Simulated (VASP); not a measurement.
The system is MoRu.

```
CELL_PARAMETERS angstrom
2.77741 0.00000 0.00000
-1.38871 2.40531 0.00000
0.00000 0.00000 4.46371
ATOMIC_POSITIONS crystal
Ru 0.33333 0.66667 0.50000
Mo 0.66667 0.33333 0.00000
```

The cell comes from a database or a generator and needn't be the stable form of this composition.

| Quantity | Value |
| --- | --- |
| Program | VASP 6.6.1 |
| Task | single point |
| Functional | PBEsol |
| Potentials or basis | VASP PAW PBE potentials, release 64 (Ru_pv, Mo_sv) |
| Cutoff | 520 eV |
| k mesh | 11 × 11 × 6 |
| Occupations | fermi-dirac, width 0.05 eV |
| Spin | no spin polarisation |

On this cell: pressure -11.1 GPa; largest force under 0.003 eV/Å; band gap on the k mesh none (metal or under the smearing width).

The same run follows on a disturbed copy (atoms moved at random, drawn with an rms of 0.05 Å):

```xyz
2
Lattice="2.7774 0.0000 0.0000 -1.3887 2.4053 0.0000 0.0000 0.0000 4.4637" Properties=species:S:1:pos:R:3 pbc="T T T"
Ru    0.0241    1.5850    2.2635
Mo    1.3747    0.8229   -0.0270
```

**Question.** What does the disturbed cell give?

**Answer.** The energy (extrapolated to zero smearing) moves by +3.1 meV/atom; pressure -10.6 GPa; largest force 0.207 eV/Å; band gap on the k mesh none (metal or under the smearing width).

Forces on the atoms (eV/Å):
```
Ru  -0.085  0.096 -0.162
Mo   0.085 -0.096  0.162
```

Stress tensor (GPa, compression positive):
```
 -9.39  -0.46   0.32
 -0.46 -10.51  -0.34
  0.32  -0.34 -12.04
```

Caveats: the PAW data sets were made with another functional, which shifts forces and pressure a little.

Run times: of two timed runs behind this (PBEsol single point; inputs of 2 atoms), the shorter took 56 s of wall time and the longer 5.4 min, on one MPI rank of Intel Xeon Platinum 8375C (Ice Lake). Launch command: `mpirun -np 1 vasp_std > vasp.out`. The hosts were shared with other jobs.
